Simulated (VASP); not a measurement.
# Si4N5 (a cell with a defect) in VASP: single point with PBE

Aim: the single point of Si4N5 (a cell with a defect) with PBE.

Everything below comes from runs of VASP 6.6.1. Logs are shortened: lines on timing, memory, paths and dates and some standing lists are left out, and cuts for length are marked.

### Step 1. The cell of the first run

The cell holds a defect, 27 atoms: a = 7.663 Å, b = 7.663 Å, c = 5.852 Å, α = 90.00°, β = 90.00°, γ = 120.00°.

### Step 2. Single point, PBE

File INCAR:

```
SYSTEM = Si4N5
  PREC = Accurate
  ENCUT = 520
  EDIFF = 1E-6
  ISMEAR = 0
  SIGMA = 0.01
  LREAL = .FALSE.
  LASPH = .TRUE.
  NELM = 120
  ALGO = Normal
  ISIF = 2
  LWAVE = .FALSE.
  LCHARG = .TRUE.
  GGA = PE
  LELF = .TRUE.
  LVHAR = .TRUE.
  NBANDS = 80
  NELECT = 124.0
  GGA_COMPAT = .FALSE.
```

File KPOINTS:

```
Automatic mesh
0
Gamma
  1 1 1
  0.25 0.25 0.25
```

File POSCAR:

```
Si4N5
1.0
    7.6633883346      0.0000000000      0.0000000000
   -3.8316941673      6.6366889768      0.0000000000
    0.0000000000      0.0000000000      5.8522779955
Si N
12 15
Direct
    0.2321959349      0.8238148044      0.3643548122
    0.4147644467      0.2235410274      0.1343824665
    0.8271541108      0.5923217633      0.1190331335
    0.1852906395      0.4011653702      0.4258968465
    0.5937139664      0.7706983269      0.3754949873
    0.7821702385      0.1761434979      0.1331523504
    0.2314777937      0.8270037664      0.8588682141
    0.3839986502      0.2480965066      0.5812569665
    0.8226841282      0.5919282959      0.6193446780
    0.1793214874      0.3973864087      0.8937571570
    0.5904086724      0.7662150392      0.8745767832
    0.7525154762      0.1770649491      0.6337418467
    0.3344747910      0.6646579402      0.3757829428
    0.6837216461      0.3338551412      0.1086072197
    0.9687599759      0.6699568638      0.3698636304
    0.3023385511      0.9595021080      0.1121007103
    0.6690654591      0.6981473572      0.1253096227
    0.0469614422      0.3190331674      0.1566876776
    0.6987761646      0.0310110384      0.3819493601
    0.3303879291      0.6628652460      0.8673794318
    0.6520057495      0.3364701308      0.6113017224
    0.9686678539      0.6727573645      0.8680135694
    0.2922467393      0.9753852320      0.6080698399
    0.6715384822      0.7035080061      0.6232102507
    0.3312820305      0.2908453603      0.8787244531
    0.0125806675      0.3340173373      0.6547614148
    0.6976792456      0.0277422117      0.8817442688
```

Potentials or basis: VASP PAW PBE potentials, release 64 (Si, N).

On the command line:

```bash
> cat potpaw_PBE.64/Si/POTCAR potpaw_PBE.64/N/POTCAR > POTCAR
> mpirun -np 1 vasp_std > vasp.out
```

OUTCAR:

```text
SYSTEM = Si4N5
   PREC = Accurate
   ENCUT = 520
   EDIFF = 1E-6
   ISMEAR = 0
   LREAL = .FALSE.
   LASPH = .TRUE.
   NELM = 120
   ISIF = 2
   GGA = PE
   NELECT = 124.0

 ion  position               nearest neighbor table
   1  0.232  0.824  0.364-  16 1.73  23 1.75  13 1.75  15 1.76   7 2.89   7 2.96   2 2.98   5 3.00
                             3 3.06   4 3.10   9 3.11   8 3.12
   2  0.415  0.224  0.134-  16 1.76  14 1.80  25 1.80   8 2.64   1 2.98   3 3.01   6 3.01  10 3.07
                             7 3.09
   3  0.827  0.592  0.119-  14 1.72  15 1.74  22 1.75  17 1.76   9 2.92   9 2.93   2 3.01   6 3.03
                             1 3.06  11 3.09   7 3.10   5 3.13
   4  0.185  0.401  0.426-  26 1.77  13 1.78  18 1.83   8 2.51  10 2.74   5 3.01   1 3.10  10 3.11
                            12 3.12
   5  0.594  0.771  0.375-  13 1.73  19 1.74  24 1.74  17 1.76  11 2.92  11 2.93   1 3.00   4 3.01
                             6 3.04   9 3.07  12 3.11   3 3.13
   6  0.782  0.176  0.133-  14 1.72  19 1.75  18 1.76  27 1.77  12 2.93  12 2.94  10 2.99   2 3.01
                             3 3.03   5 3.04  11 3.11
   7  0.231  0.827  0.859-  16 1.72  22 1.75  20 1.76  23 1.77   1 2.89   1 2.96  11 3.01   9 3.06
                             2 3.09   3 3.10  10 3.12
   8  0.384  0.248  0.581-  21 1.82  23 1.85  25 1.85   4 2.51   2 2.64  10 2.98   9 3.07   1 3.12
                            12 3.15
   9  0.823  0.592  0.619-  21 1.73  22 1.75  24 1.75  15 1.75   3 2.92   3 2.93  12 2.95   7 3.06
                             5 3.07   8 3.07  11 3.09   1 3.11
  10  0.179  0.397  0.894-  25 1.73  20 1.77  18 1.77  26 1.79   4 2.74   8 2.98   6 2.99  11 3.00
                             2 3.07   4 3.11   7 3.12
  11  0.590  0.766  0.875-  20 1.74  27 1.75  24 1.76  17 1.76   5 2.92   5 2.93  10 3.00   7 3.01
                            12 3.09   3 3.09   9 3.09   6 3.11
  12  0.753  0.177  0.634-  26 1.74  21 1.74  27 1.76  19 1.77   6 2.93   6 2.94   9 2.95  11 3.09
                             5 3.11   4 3.12   8 3.15
  13  0.334  0.665  0.376-   5 1.73   1 1.75   4 1.78
  14  0.684  0.334  0.109-   3 1.72   6 1.72   2 1.80
  15  0.969  0.670  0.370-   3 1.74   9 1.75   1 1.76
  16  0.302  0.960  0.112-   7 1.72   1 1.73   2 1.76
  17  0.669  0.698  0.125-  11 1.76   5 1.76   3 1.76
  18  0.047  0.319  0.157-   6 1.76  10 1.77   4 1.83
  19  0.699  0.031  0.382-   5 1.74   6 1.75  12 1.77
  20  0.330  0.663  0.867-  11 1.74   7 1.76  10 1.77
  21  0.652  0.336  0.611-   9 1.73  12 1.74   8 1.82
  22  0.969  0.673  0.868-   3 1.75   9 1.75   7 1.75
  23  0.292  0.975  0.608-   1 1.75   7 1.77   8 1.85
  24  0.672  0.704  0.623-   5 1.74   9 1.75  11 1.76
  25  0.331  0.291  0.879-  10 1.73   2 1.80   8 1.85
  26  0.013  0.334  0.655-  12 1.74   4 1.77  10 1.79
  27  0.698  0.028  0.882-  11 1.75  12 1.76   6 1.77

  LATTYP: Found a hexagonal cell.
 ALAT       =     7.6633883346
 C/A-ratio  =     0.7636671587

  Lattice vectors:

 A1 = (   7.6633883346,   0.0000000000,   0.0000000000)
 A2 = (  -3.8316941673,   6.6366889768,   0.0000000000)
 A3 = (   0.0000000000,   0.0000000000,   5.8522779955)

Analysis of symmetry for initial positions (statically):
=====================================================================
 Subroutine PRICEL returns:
 Original cell was already a primitive cell.

 Routine SETGRP: Setting up the symmetry group for a
 hexagonal supercell.

 Subroutine GETGRP returns: Found  1 space group operations
 (whereof  1 operations were pure point group operations)
 out of a pool of 24 trial point group operations.

The static configuration has the point symmetry C_1 .

Analysis of symmetry for dynamics (positions and initial velocities):
=====================================================================
 Subroutine PRICEL returns:
 Original cell was already a primitive cell.

 Routine SETGRP: Setting up the symmetry group for a
 hexagonal supercell.

 Subroutine GETGRP returns: Found  1 space group operations
 (whereof  1 operations were pure point group operations)
 out of a pool of 24 trial point group operations.

The dynamic configuration has the point symmetry C_1 .

 Subroutine INISYM returns: Found  1 space group operations
 (whereof  1 operations are pure point group operations),
 and found     1 'primitive' translations

----------------------------------------------------------------------------------------

                                     Primitive cell

  volume of cell :     297.6441

  direct lattice vectors                    reciprocal lattice vectors
     7.663388335  0.000000000  0.000000000     0.130490581  0.075338772  0.000000000
    -3.831694167  6.636688977  0.000000000     0.000000000  0.150677545  0.000000000
     0.000000000  0.000000000  5.852277995     0.000000000  0.000000000  0.170873633

  length of vectors
     7.663388335  7.663388335  5.852277995     0.150677545  0.150677545  0.170873633

  position of ions in fractional coordinates (direct lattice)
     0.232195935  0.823814804  0.364354812
     0.414764447  0.223541027  0.134382466
     0.827154111  0.592321763  0.119033133
     0.185290640  0.401165370  0.425896847
     0.593713966  0.770698327  0.375494987
     0.782170239  0.176143498  0.133152350
[... 19 lines left out ...]
     0.012580668  0.334017337  0.654761415
     0.697679246  0.027742212  0.881744269

  ion indices of the primitive-cell ions
   primitive index   ion index
                 1           1
                 2           2
                 3           3
                 4           4
                 5           5
                 6           6
[... 19 lines left out ...]
                26          26
                27          27

----------------------------------------------------------------------------------------

 KPOINTS: Automatic mesh

Automatic generation of k-mesh.
 Grid dimensions read from file:
 generate k-points for:    1    1    1

 Generating k-lattice:

  Cartesian coordinates                     Fractional coordinates (reciprocal lattice)
     0.130490581  0.075338772  0.000000000     1.000000000 -0.000000000  0.000000000
     0.000000000  0.150677545  0.000000000     0.000000000  1.000000000  0.000000000
     0.000000000  0.000000000  0.170873633     0.000000000  0.000000000  1.000000000

  Length of vectors
     0.150677545  0.150677545  0.170873633

  Shift w.r.t. Gamma in fractional coordinates (k-lattice)
     0.250000000  0.250000000  0.250000000

 Subroutine IBZKPT returns following result:
 ===========================================

 Found      6 irreducible k-points:

 Following reciprocal coordinates:
            Coordinates               Weight
  0.250000  0.250000  0.250000      2.000000
 -0.250000  0.500000  0.250000      2.000000
  0.500000  0.250000  0.250000      2.000000
 -0.250000 -0.250000  0.250000      2.000000
  0.250000  0.500000  0.250000      2.000000
  0.500000 -0.250000  0.250000      2.000000
   k-points           NKPTS =      6   k-points in BZ     NKDIM =      6   number of bands    NBANDS=     80
   number of dos      NEDOS =    301   number of ions     NIONS =     27
   total plane-waves  NPLWV = 172800
   dimension x,y,z NGX =    60 NGY =   60 NGZ =   48
   dimension x,y,z NGXF=   120 NGYF=  120 NGZF=   96
   ions per type =              12  15
   NGX,Y,Z   is equivalent  to a cutoff of  13.02, 13.02, 13.64 a.u.
   NGXF,Y,Z  is equivalent  to a cutoff of  26.03, 26.03, 27.27 a.u.
 SYSTEM =  Si4N5
   PREC   = accura    normal or accurate (medium, high low for compatibility)
   ISTART =      0    job   : 0-new  1-cont  2-samecut
   ICHARG =      2    charge: 1-file 2-atom 10-const
   ISPIN  =      1    spin polarized calculation?
   LNONCOLLINEAR =      F non collinear calculations
   LSORBIT =      F    spin-orbit coupling
   LASPH  =      T    aspherical Exc in radial PAW
   ENCUT  =  520.0 eV  38.22 Ry    6.18 a.u.  14.25 14.25 10.88*2*pi/ulx,y,z
   NELM   =    120;   NELMIN=  2; NELMDL= -5     # of ELM steps
   EDIFF  = 0.1E-05   stopping-criterion for ELM
   LREAL  =      F    real-space projection
   EDIFFG = 0.1E-04   stopping-criterion for IOM
   NSW    =      0    number of steps for IOM
   IBRION =     -1    ionic relax: 0-MD 1-quasi-New 2-CG
   NFREE  =      0    steps in history (QN), initial steepest desc. (CG)
   ISIF   =      2    stress and relaxation
   ISYM   =      2    0-nonsym 1-usesym 2-fastsym
   POTIM  = 0.5000    time-step for ionic-motion
   TEBEG  =    0.0;   TEEND  =   0.0 temperature during run
   PSTRESS=    0.0 pullay stress
   NELECT =     124.0000    total number of electrons
   NUPDOWN=      -1.0000    fix difference up-down
   EMIN   =  10.00;   EMAX   =-10.00  energy-range for DOS
   EFERMI =   0.00;   METHOD = LEGACY
   ISMEAR =     0;   SIGMA  =   0.01  broadening in eV -4-tet -1-fermi 0-gaus
   EFERMI_NEDOS =   21; number of points for ismear=-14 and -15
   IALGO  =     38    algorithm
   IMIX   =      4    mixing-type and parameters
     AMIX     =   0.40;   BMIX     =  1.00
     AMIX_MAG =   1.60;   BMIX_MAG =  1.00
  volume/ion in A,a.u.               =      11.02        74.39
  Fermi-wavevector in a.u.,A,eV,Ry     =   1.222690  2.310549 20.340308  1.494970
  Thomas-Fermi vector in A             =   2.357828
   LORBIT       =      0    0 simple, 1 ext, 2 COOP (PROOUT), +10 PAW based schemes
   GGA     = PE    functional components
   LHFCALC =     F    Hartree Fock is set to
   AEXX    =    0.0000 exact exchange contribution
   IVDW    =     0    specifies the selected vdW correction
   LEPSILON=     F    determine dielectric tensor
   LRPA    =     F    only Hartree local field effects (RPA)
 non-spin polarized calculation
 Gauss-broadening in eV      SIGMA  =   0.01
  energy-cutoff  :      520.00
  volume of cell :      297.64
 maximum number of plane-waves:      8005
 NGX is ok and might be reduce to    60
   NGX = 29   NGY = 29   NGZ = 21

 number of electron     123.9999999 magnetization

 Free energy of the ion-electron system (eV)
  ---------------------------------------------------
  ext. energy  EPLUGINS =         0.00000000
  ---------------------------------------------------
  free energy    TOTEN  =      -207.47067696 eV

  energy without entropy =     -207.47067696  energy(sigma->0) =     -207.47067696

 E-fermi :   8.0103     XC(G=0): -10.6683

 val. band max:        7.8910703825   @ k =   0.2500   0.5000   0.2500
 cond. band min:       9.8925551583   @ k =  -0.2500  -0.2500   0.2500
 fundamental gap:      2.0014847758
 Fermi energy:         8.0102545294

 k-point     1 :       0.2500    0.2500    0.2500
  band No.  band energies     occupation
      1     -11.1232      2.00000
      2     -10.6696      2.00000
      3     -10.2445      2.00000
      4      -9.8840      2.00000
      5      -9.5167      2.00000
      6      -9.4695      2.00000
[... 66 lines left out ...]
     73      12.4292      0.00000
     74      12.6983      0.00000

 k-point     2 :      -0.2500    0.5000    0.2500
  band No.  band energies     occupation
      1     -11.1187      2.00000
      2     -10.7233      2.00000
      3     -10.1749      2.00000
      4      -9.8733      2.00000
      5      -9.5550      2.00000
      6      -9.4326      2.00000
[... 300 lines left out ...]
 k-point     6 :       0.5000   -0.2500    0.2500
  band No.  band energies     occupation
      1     -11.1001      2.00000
      2     -10.7522      2.00000
      3     -10.1988      2.00000
      4      -9.8615      2.00000
      5      -9.5804      2.00000
      6      -9.2766      2.00000
[... 66 lines left out ...]
     73      12.4669      0.00000
     74      12.6229      0.00000
 [bands above 74 left out]

------------------------ aborting loop because EDIFF is reached ----------------------------------------

  FORCE on cell =-STRESS in cart. coord.  units (eV):
  Direction    XX          YY          ZZ          XY          YZ          ZX
  --------------------------------------------------------------------------------------
  -------------------------------------------------------------------------------------
  Total        8.8200671     10.1744131      3.3576614      2.5452341      2.9915532     -8.2650856
  in kB       47.4772136     54.7674730     18.0738319     13.7006469     16.1031215    -44.4898242
  external PRESSURE =      40.1061728 kB  Pullay stress =       0.0000000 kB

 VOLUME and BASIS-vectors are now :
 -----------------------------------------------------------------------------
  energy-cutoff  :      520.00
  volume of cell :      297.64
      direct lattice vectors                 reciprocal lattice vectors
     7.663388335  0.000000000  0.000000000     0.130490581  0.075338772  0.000000000
    -3.831694167  6.636688977  0.000000000     0.000000000  0.150677545  0.000000000
     0.000000000  0.000000000  5.852277995     0.000000000  0.000000000  0.170873633

 POSITION                                       TOTAL-FORCE (eV/Angst)
 -----------------------------------------------------------------------------------
     -1.37720      5.46740      2.13231        -0.087857     -0.104106      0.077285
      2.32196      1.48357      0.78644         0.161948      0.166029      0.030994
      4.06921      3.93106      0.69661         0.055584     -0.069258     -0.006643
     -0.11719      2.66241      2.49247        -0.128550     -0.157915     -0.102062
      1.59678      5.11489      2.19750         0.054708     -0.033262      0.009241
      5.31915      1.16901      0.77924         0.043289      0.145306     -0.135236
[... 19 lines left out ...]
     -1.18344      2.21677      3.83185         0.029265      0.072210      0.202507
      5.24029      0.18412      5.16021        -0.004888      0.014684      0.057403
 -----------------------------------------------------------------------------------
    total drift:                                0.000369     -0.000019     -0.000260

  FREE ENERGIE OF THE ION-ELECTRON SYSTEM (eV)
  ---------------------------------------------------
  free  energy   TOTEN  =      -207.4706769550 eV

  energy  without entropy=     -207.4706769550  energy(sigma->0) =     -207.47067696
```

Wall time 6.1 min (1 thread of Intel Xeon (Emerald Rapids), shared host); peak memory 0.46 GiB.

Results:

```yaml
Free_energy: -207.4707 eV
Largest_force: 0.234 eV/Å
```

Forces in eV/Å, atoms in the order of the input:
```
Si  -0.088 -0.104  0.077
Si   0.162  0.166  0.031
Si   0.056 -0.069 -0.007
Si  -0.129 -0.158 -0.102
Si   0.055 -0.033  0.009
Si   0.043  0.145 -0.135
Si  -0.093 -0.036 -0.036
Si   0.006 -0.086 -0.177
Si   0.051 -0.048  0.023
Si  -0.204  0.008  0.011
Si   0.002 -0.059  0.045
Si   0.107  0.160  0.064
N   -0.041  0.015  0.047
N   -0.021 -0.014 -0.147
N    0.100  0.099 -0.108
N   -0.047 -0.075 -0.081
N   -0.074 -0.008  0.033
N   -0.023 -0.072  0.032
N   -0.019  0.059  0.062
N    0.029 -0.049  0.143
N   -0.002 -0.006 -0.062
N    0.046  0.145 -0.044
N    0.076 -0.134  0.102
N   -0.030 -0.066  0.016
N    0.015  0.134 -0.059
N    0.029  0.072  0.203
N   -0.005  0.015  0.057
```

Caveat: the cell carries a net charge on a neutralising background, which shifts energy and pressure; the cell is charged against a uniform background, so pressure and absolute levels hang on convention.
